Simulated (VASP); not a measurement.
# AgAu (Fm-3m) in VASP: single point with PBE

Aim: the single point of AgAu with PBE.

Everything below comes from runs of VASP 6.6.1. Logs are shortened: lines on timing, memory, paths and dates and some standing lists are left out, and cuts for length are marked.

## (1) The cell of the first run

Symmetry: Fm-3m, No. 225, cubic system. Conventional cell: a = 5.168 Å, b = 5.168 Å, c = 5.168 Å, α = 90.00°, β = 90.00°, γ = 90.00°. Within 3.4 Å of Ag (site symmetry m-3m) lie 6 Au at 2.58 Å. Au (site symmetry m-3m) has 6 Ag at 2.58 Å within 3.4 Å.

The cell was built from a structure type or drawn by symmetry, and may not be a known phase.

## (2) Single point, PBE

Contents of INCAR:

```
SYSTEM = AgAu
PREC = Accurate ; ENCUT = 500
EDIFF = 1E-6 ; ISMEAR = -1
SIGMA = 0.05 ; LREAL = .False.
LASPH = .True. ; NELM = 120
ALGO = Normal ; ISIF = 2
LWAVE = .False. ; LCHARG = .False.
GGA = PE ; NBANDS = 18
GGA_COMPAT = .False.
```

Contents of KPOINTS:

```
Automatic mesh
0
Gamma
  9 9 9
  0 0 0
```

Contents of POSCAR:

```
AgAu
1.0
    0.0000000000      2.5837771300      2.5837771300
    2.5837771300      0.0000000000      2.5837771300
    2.5837771300      2.5837771300      0.0000000000
Ag Au
1 1
Direct
    0.5000000000      0.5000000000      0.5000000000
    0.0000000000      0.0000000000      0.0000000000
```

Potentials or basis: VASP PAW PBE potentials, release 64 (Ag, Au).

Run with:

```bash
$ cat potpaw_PBE.64/Ag/POTCAR potpaw_PBE.64/Au/POTCAR > POTCAR
$ mpirun -np 1 vasp_std > vasp.out
```

OUTCAR:

```text
SYSTEM = AgAu
   PREC = Accurate
   ENCUT = 500
   EDIFF = 1E-6
   ISMEAR = -1
   LREAL = .False.
   LASPH = .True.
   NELM = 120
   ISIF = 2
   GGA = PE

 ion  position               nearest neighbor table
   1  0.500  0.500  0.500-   2 2.58   2 2.58   2 2.58   2 2.58   2 2.58   2 2.58
   2  0.000  0.000  0.000-   1 2.58   1 2.58   1 2.58   1 2.58   1 2.58   1 2.58

  LATTYP: Found a face centered cubic cell.
 ALAT       =     5.1675542600

  Lattice vectors:

 A1 = (   0.0000000000,   2.5837771300,   2.5837771300)
 A2 = (   2.5837771300,   0.0000000000,   2.5837771300)
 A3 = (   2.5837771300,   2.5837771300,   0.0000000000)

Analysis of symmetry for initial positions (statically):
=====================================================================
 Subroutine PRICEL returns:
 Original cell was already a primitive cell.

 Routine SETGRP: Setting up the symmetry group for a
 face centered cubic supercell.

 Subroutine GETGRP returns: Found 48 space group operations
 (whereof 48 operations were pure point group operations)
 out of a pool of 48 trial point group operations.

The static configuration has the point symmetry O_h .

Analysis of symmetry for dynamics (positions and initial velocities):
=====================================================================
 Subroutine PRICEL returns:
 Original cell was already a primitive cell.

 Routine SETGRP: Setting up the symmetry group for a
 face centered cubic supercell.

 Subroutine GETGRP returns: Found 48 space group operations
 (whereof 48 operations were pure point group operations)
 out of a pool of 48 trial point group operations.

The dynamic configuration has the point symmetry O_h .

 Subroutine INISYM returns: Found 48 space group operations
 (whereof 48 operations are pure point group operations),
 and found     1 'primitive' translations

----------------------------------------------------------------------------------------

                                     Primitive cell

  volume of cell :      34.4981

  direct lattice vectors                    reciprocal lattice vectors
     0.000000000  2.583777130  2.583777130    -0.193515143  0.193515143  0.193515143
     2.583777130  0.000000000  2.583777130     0.193515143 -0.193515143  0.193515143
     2.583777130  2.583777130  0.000000000     0.193515143  0.193515143 -0.193515143

  length of vectors
     3.654012659  3.654012659  3.654012659     0.335178059  0.335178059  0.335178059

  position of ions in fractional coordinates (direct lattice)
     0.500000000  0.500000000  0.500000000
     0.000000000  0.000000000  0.000000000

  ion indices of the primitive-cell ions
   primitive index   ion index
                 1           1
                 2           2

----------------------------------------------------------------------------------------

 KPOINTS: Automatic mesh

Automatic generation of k-mesh.
 Grid dimensions read from file:
 generate k-points for:    9    9    9

 Generating k-lattice:

  Cartesian coordinates                     Fractional coordinates (reciprocal lattice)
    -0.021501683  0.021501683  0.021501683     0.111111111  0.000000000  0.000000000
     0.021501683 -0.021501683  0.021501683     0.000000000  0.111111111  0.000000000
     0.021501683  0.021501683 -0.021501683     0.000000000  0.000000000  0.111111111

  Length of vectors
     0.037242007  0.037242007  0.037242007

  Shift w.r.t. Gamma in fractional coordinates (k-lattice)
     0.000000000  0.000000000  0.000000000

 Subroutine IBZKPT returns following result:
 ===========================================

 Found     35 irreducible k-points:

 Following reciprocal coordinates:
            Coordinates               Weight
  0.000000  0.000000  0.000000      1.000000
  0.111111  0.000000  0.000000      8.000000
  0.222222  0.000000  0.000000      8.000000
  0.333333  0.000000  0.000000      8.000000
  0.444444  0.000000  0.000000      8.000000
  0.111111  0.111111  0.000000      6.000000
[... 16 lines left out ...]
 -0.333333  0.333333  0.000000     12.000000
  0.444444  0.444444  0.000000      6.000000
 [... further k-points ...]
   k-points           NKPTS =     35   k-points in BZ     NKDIM =     35   number of bands    NBANDS=     18
   number of dos      NEDOS =    301   number of ions     NIONS =      2
   total plane-waves  NPLWV =  21952
   dimension x,y,z NGX =    28 NGY =   28 NGZ =   28
   dimension x,y,z NGXF=    56 NGYF=   56 NGZF=   56
   ions per type =               1   1
   NGX,Y,Z   is equivalent  to a cutoff of  12.74, 12.74, 12.74 a.u.
   NGXF,Y,Z  is equivalent  to a cutoff of  25.48, 25.48, 25.48 a.u.
 SYSTEM =  AgAu
   PREC   = accura    normal or accurate (medium, high low for compatibility)
   ISTART =      0    job   : 0-new  1-cont  2-samecut
   ICHARG =      2    charge: 1-file 2-atom 10-const
   ISPIN  =      1    spin polarized calculation?
   LNONCOLLINEAR =      F non collinear calculations
   LSORBIT =      F    spin-orbit coupling
   LASPH  =      T    aspherical Exc in radial PAW
   ENCUT  =  500.0 eV  36.75 Ry    6.06 a.u.   6.66  6.66  6.66*2*pi/ulx,y,z
   NELM   =    120;   NELMIN=  2; NELMDL= -5     # of ELM steps
   EDIFF  = 0.1E-05   stopping-criterion for ELM
   LREAL  =      F    real-space projection
   EDIFFG = 0.1E-04   stopping-criterion for IOM
   NSW    =      0    number of steps for IOM
   IBRION =     -1    ionic relax: 0-MD 1-quasi-New 2-CG
   NFREE  =      0    steps in history (QN), initial steepest desc. (CG)
   ISIF   =      2    stress and relaxation
   ISYM   =      2    0-nonsym 1-usesym 2-fastsym
   POTIM  = 0.5000    time-step for ionic-motion
   TEBEG  =    0.0;   TEEND  =   0.0 temperature during run
   PSTRESS=    0.0 pullay stress
   NELECT =      22.0000    total number of electrons
   NUPDOWN=      -1.0000    fix difference up-down
   EMIN   =  10.00;   EMAX   =-10.00  energy-range for DOS
   EFERMI =   0.00;   METHOD = LEGACY
   ISMEAR =    -1;   SIGMA  =   0.05  broadening in eV -4-tet -1-fermi 0-gaus
   EFERMI_NEDOS =   21; number of points for ismear=-14 and -15
   IALGO  =     38    algorithm
   IMIX   =      4    mixing-type and parameters
     AMIX     =   0.40;   BMIX     =  1.00
     AMIX_MAG =   1.60;   BMIX_MAG =  1.00
  volume/ion in A,a.u.               =      17.25       116.40
  Fermi-wavevector in a.u.,A,eV,Ry     =   1.409129  2.662867 27.016325  1.985644
  Thomas-Fermi vector in A             =   2.531216
   LORBIT       =      0    0 simple, 1 ext, 2 COOP (PROOUT), +10 PAW based schemes
   GGA     = PE    functional components
   LHFCALC =     F    Hartree Fock is set to
   AEXX    =    0.0000 exact exchange contribution
   IVDW    =     0    specifies the selected vdW correction
   LEPSILON=     F    determine dielectric tensor
   LRPA    =     F    only Hartree local field effects (RPA)
 non-spin polarized calculation
  energy-cutoff  :      500.00
  volume of cell :       34.50
 maximum number of plane-waves:       895
   NGX = 13   NGY = 13   NGZ = 13

 number of electron      22.0000003 magnetization

 Free energy of the ion-electron system (eV)
  ---------------------------------------------------
  ext. energy  EPLUGINS =         0.00000000
  ---------------------------------------------------
  free energy    TOTEN  =        -4.99949034 eV

  energy without entropy =       -4.99645982  energy(sigma->0) =       -4.99797508

 E-fermi :   8.3242     XC(G=0): -12.2722

 val. band max:        8.2561386353   @ k =  -0.4444   0.2222   0.0000
 cond. band min:       8.7792166787   @ k =  -0.3333   0.4444   0.2222
 fundamental gap:      0.5230780434
 Fermi energy:         8.3242376013

 k-point     1 :       0.0000    0.0000    0.0000
  band No.  band energies     occupation
      1       0.0763      2.00000
      2       1.7507      2.00000
      3       1.7507      2.00000
      4       2.4928      2.00000
      5       2.4928      2.00000
      6       2.4928      2.00000
[... 10 lines left out ...]
     17      23.6886      0.00000
     18      23.6886      0.00000

 k-point     2 :       0.1111    0.0000    0.0000
  band No.  band energies     occupation
      1       0.3310      2.00000
      2       1.8697      2.00000
      3       1.8697      2.00000
      4       2.5236      2.00000
      5       2.6114      2.00000
      6       2.6114      2.00000
[... 10 lines left out ...]
     17      23.3440      0.00000
     18      23.3440      0.00000

 k-point     3 :       0.2222    0.0000    0.0000
  band No.  band energies     occupation
      1       1.0624      2.00000
      2       2.2216      2.00000
      3       2.2216      2.00000
      4       2.6311      2.00000
      5       2.9508      2.00000
      6       2.9508      2.00000
[... 10 lines left out ...]
     17      22.5590      0.00000
     18      22.5590      0.00000

 k-point     4 :       0.3333    0.0000    0.0000
  band No.  band energies     occupation
      1       2.1069      2.00000
      2       2.7878      2.00000
      3       2.7878      2.00000
      4       2.8386      2.00000
      5       3.4552      2.00000
      6       3.4552      2.00000
[... 10 lines left out ...]
     17      21.7614      0.00000
     18      21.7614      0.00000

 k-point     5 :       0.4444    0.0000    0.0000
  band No.  band energies     occupation
      1       2.8707      2.00000
      2       3.1292      2.00000
      3       3.4912      2.00000
      4       3.4912      2.00000
      5       3.9755      2.00000
      6       3.9755      2.00000
[... 10 lines left out ...]
     17      21.2583      0.00000
     18      21.2583      0.00000

 k-point     6 :       0.1111    0.1111    0.0000
  band No.  band energies     occupation
      1       0.3969      2.00000
      2       1.8028      2.00000
      3       2.0283      2.00000
      4       2.3884      2.00000
      5       2.7234      2.00000
      6       2.7234      2.00000
[... 307 lines left out ...]
 k-point    21 :       0.4444    0.3333    0.0000
  band No.  band energies     occupation
      1       1.8790      2.00000
      2       2.1093      2.00000
      3       2.2677      2.00000
      4       3.2997      2.00000
      5       4.4126      2.00000
      6       4.5076      2.00000
[... 10 lines left out ...]
     17      25.8996      0.00000
     18      27.0658      0.00000

 k-point    22 :      -0.4444    0.3333    0.0000
  band No.  band energies     occupation
      1       2.1393      2.00000
      2       2.5342      2.00000
      3       2.6342      2.00000
      4       3.0534      2.00000
      5       3.9666      2.00000
      6       4.4391      2.00000
[... 10 lines left out ...]
     17      25.5785      0.00000
     18      26.2612      0.00000

 k-point    23 :      -0.3333    0.3333    0.0000
  band No.  band energies     occupation
      1       2.3706      2.00000
      2       2.6630      2.00000
      3       3.1760      2.00000
      4       3.4135      2.00000
      5       3.6421      2.00000
      6       4.1243      2.00000
[... 10 lines left out ...]
     17      25.2879      0.00000
     18      25.5994      0.00000

 k-point    24 :       0.4444    0.4444    0.0000
  band No.  band energies     occupation
      1       1.6993      2.00000
      2       2.0844      2.00000
      3       2.2019      2.00000
      4       3.0174      2.00000
      5       4.6083      2.00000
      6       4.6083      2.00000
[... 10 lines left out ...]
     17      25.7780      0.00000
     18      28.6236      0.00000

 [... further k-points ...]
[... 5 lines left out ...]
  --------------------------------------------------------------------------------------
  -------------------------------------------------------------------------------------
  Total        5.7169033      5.7169033      5.7169033     -0.0000000      0.0000000      0.0000000
  in kB      265.5071862    265.5071862    265.5071862     -0.0000000      0.0000000      0.0000000
  external PRESSURE =     265.5071862 kB  Pullay stress =       0.0000000 kB

 VOLUME and BASIS-vectors are now :
 -----------------------------------------------------------------------------
  energy-cutoff  :      500.00
  volume of cell :       34.50
      direct lattice vectors                 reciprocal lattice vectors
     0.000000000  2.583777130  2.583777130    -0.193515143  0.193515143  0.193515143
     2.583777130  0.000000000  2.583777130     0.193515143 -0.193515143  0.193515143
     2.583777130  2.583777130  0.000000000     0.193515143  0.193515143 -0.193515143

 POSITION                                       TOTAL-FORCE (eV/Angst)
 -----------------------------------------------------------------------------------
      2.58378      2.58378      2.58378        -0.000000     -0.000000     -0.000000
      0.00000      0.00000      0.00000         0.000000      0.000000      0.000000
 -----------------------------------------------------------------------------------
    total drift:                                0.000000      0.000000      0.000000

  FREE ENERGIE OF THE ION-ELECTRON SYSTEM (eV)
  ---------------------------------------------------
  free  energy   TOTEN  =        -4.9994903351 eV

  energy  without entropy=       -4.9964598155  energy(sigma->0) =       -4.99797508
```

Run time: 28 s. Hardware: 1 thread of AMD EPYC 7R43 (Zen 3), shared host; peak memory 0.13 GiB.

What came out:

| Property | Result |
| --- | --- |
| Free energy | -4.9995 eV |
| Pressure | 26.6 GPa |
| Band gap on the k mesh | zero (bands 11 and 12 overlap by 1.52 eV) |

Caveat: the cell stands under pressure; spin-orbit coupling is left out, which moves the levels of the heavy elements.
